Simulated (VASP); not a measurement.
# Ni₃Si: energy at fixed spin moment

Ni₃Si, Pm-3m (no. 221), 4 atoms in the cell. PBE, fixed spin moment; PAW potentials Ni, Si (PBE set).

The cell is changed on purpose: volume scaled by 1.06.

Volume against the source cell: 1.06.

## Input

INCAR.step1:
```
SYSTEM = SiNi3
PREC = Accurate
ENCUT = 450
EDIFF = 1E-7
NELM = 200
ALGO = Normal
ISMEAR = 1
SIGMA = 0.1
LREAL = .False.
LASPH = .True.
LMAXMIX = 4
LORBIT = 11
LWAVE = .False.
LCHARG = .False.
GGA = PE
ISPIN = 2
ISIF = 2
NUPDOWN = 0.0
MAGMOM = 0 0 0 0
```

INCAR.step2, as INCAR.step1 but for:
```
- NUPDOWN = 0.0
- MAGMOM = 0 0 0 0
+ NUPDOWN = 0.49
+ MAGMOM = 0.1625 0.1625 0.1625 0
```

INCAR.step3 to INCAR.step9 change the same tags: MAGMOM = 0.325 0.325 0.325 0, 0.4875 0.4875 0.4875 0, 0.65 0.65 0.65 0, 0.8125 0.8125 0.8125 0, 0.975 0.975 0.975 0, 1.1375 1.1375 1.1375 0, 1.3 1.3 1.3 0; NUPDOWN = 0.98, 1.46, 1.95, 2.44, 2.92, 3.41, 3.9.

INCAR.step10, as INCAR.step9 but for:
```
- NUPDOWN = 3.9
```

KPOINTS:
```
k-points
0
Gamma
  11 11 11
```

POSCAR:
```
SiNi3
1.0
    3.6114686170      0.0000000000      0.0000000000
    0.0000000000      3.6114686170      0.0000000000
    0.0000000000      0.0000000000      3.6114686170
Ni Si
3 1
Direct
    0.5000000000      0.5000000000      0.0000000000
    0.5000000000      0.0000000000      0.5000000000
    0.0000000000      0.5000000000      0.5000000000
    0.0000000000      0.0000000000      0.0000000000
```

Commands (each step's output is kept before the next begins):
```
cat potpaw_PBE.64/Ni/POTCAR potpaw_PBE.64/Si/POTCAR > POTCAR
cp INCAR.step1 INCAR
mpirun -np 4 vasp_std > vasp.out
rm WAVECAR CHG
cp INCAR.step2 INCAR
mpirun -np 4 vasp_std > vasp.out
rm WAVECAR CHG
cp INCAR.step3 INCAR
mpirun -np 4 vasp_std > vasp.out
rm WAVECAR CHG
cp INCAR.step4 INCAR
mpirun -np 4 vasp_std > vasp.out
rm WAVECAR CHG
cp INCAR.step5 INCAR
mpirun -np 4 vasp_std > vasp.out
rm WAVECAR CHG
cp INCAR.step6 INCAR
mpirun -np 4 vasp_std > vasp.out
rm WAVECAR CHG
cp INCAR.step7 INCAR
mpirun -np 4 vasp_std > vasp.out
rm WAVECAR CHG
cp INCAR.step8 INCAR
mpirun -np 4 vasp_std > vasp.out
rm WAVECAR CHG
cp INCAR.step9 INCAR
mpirun -np 4 vasp_std > vasp.out
rm WAVECAR CHG
cp INCAR.step10 INCAR
mpirun -np 4 vasp_std > vasp.out
```

## Result

- Moment at the minimum, by a parabola through the lowest point and its neighbours (muB per cell): 0.00
- Energy there by the same parabola, against the smallest moment (meV/atom): 0.0
- Moment left free (muB per cell): 0.00

Energy at fixed total moment:

| Moment (muB per cell) | Energy (meV/atom) | Pressure (GPa) |
|---|---|---|
| 0.00 | 0.0 | -15.3 |
| 0.49 | 9.6 | -15.1 |
| 0.98 | 34.8 | -14.3 |
| 1.46 | 61.7 | -13.3 |
| 1.95 | 102.4 | -12.1 |
| 2.44 | 165.0 | -10.6 |
| 2.92 | 250.0 | -8.6 |
| 3.41 | 357.9 | -6.3 |
| 3.90 | 493.9 | -3.5 |

VASP 6.6.1 took 203 s on 4 cores (Intel Xeon Platinum 8559C (Emerald Rapids)), a shared host.
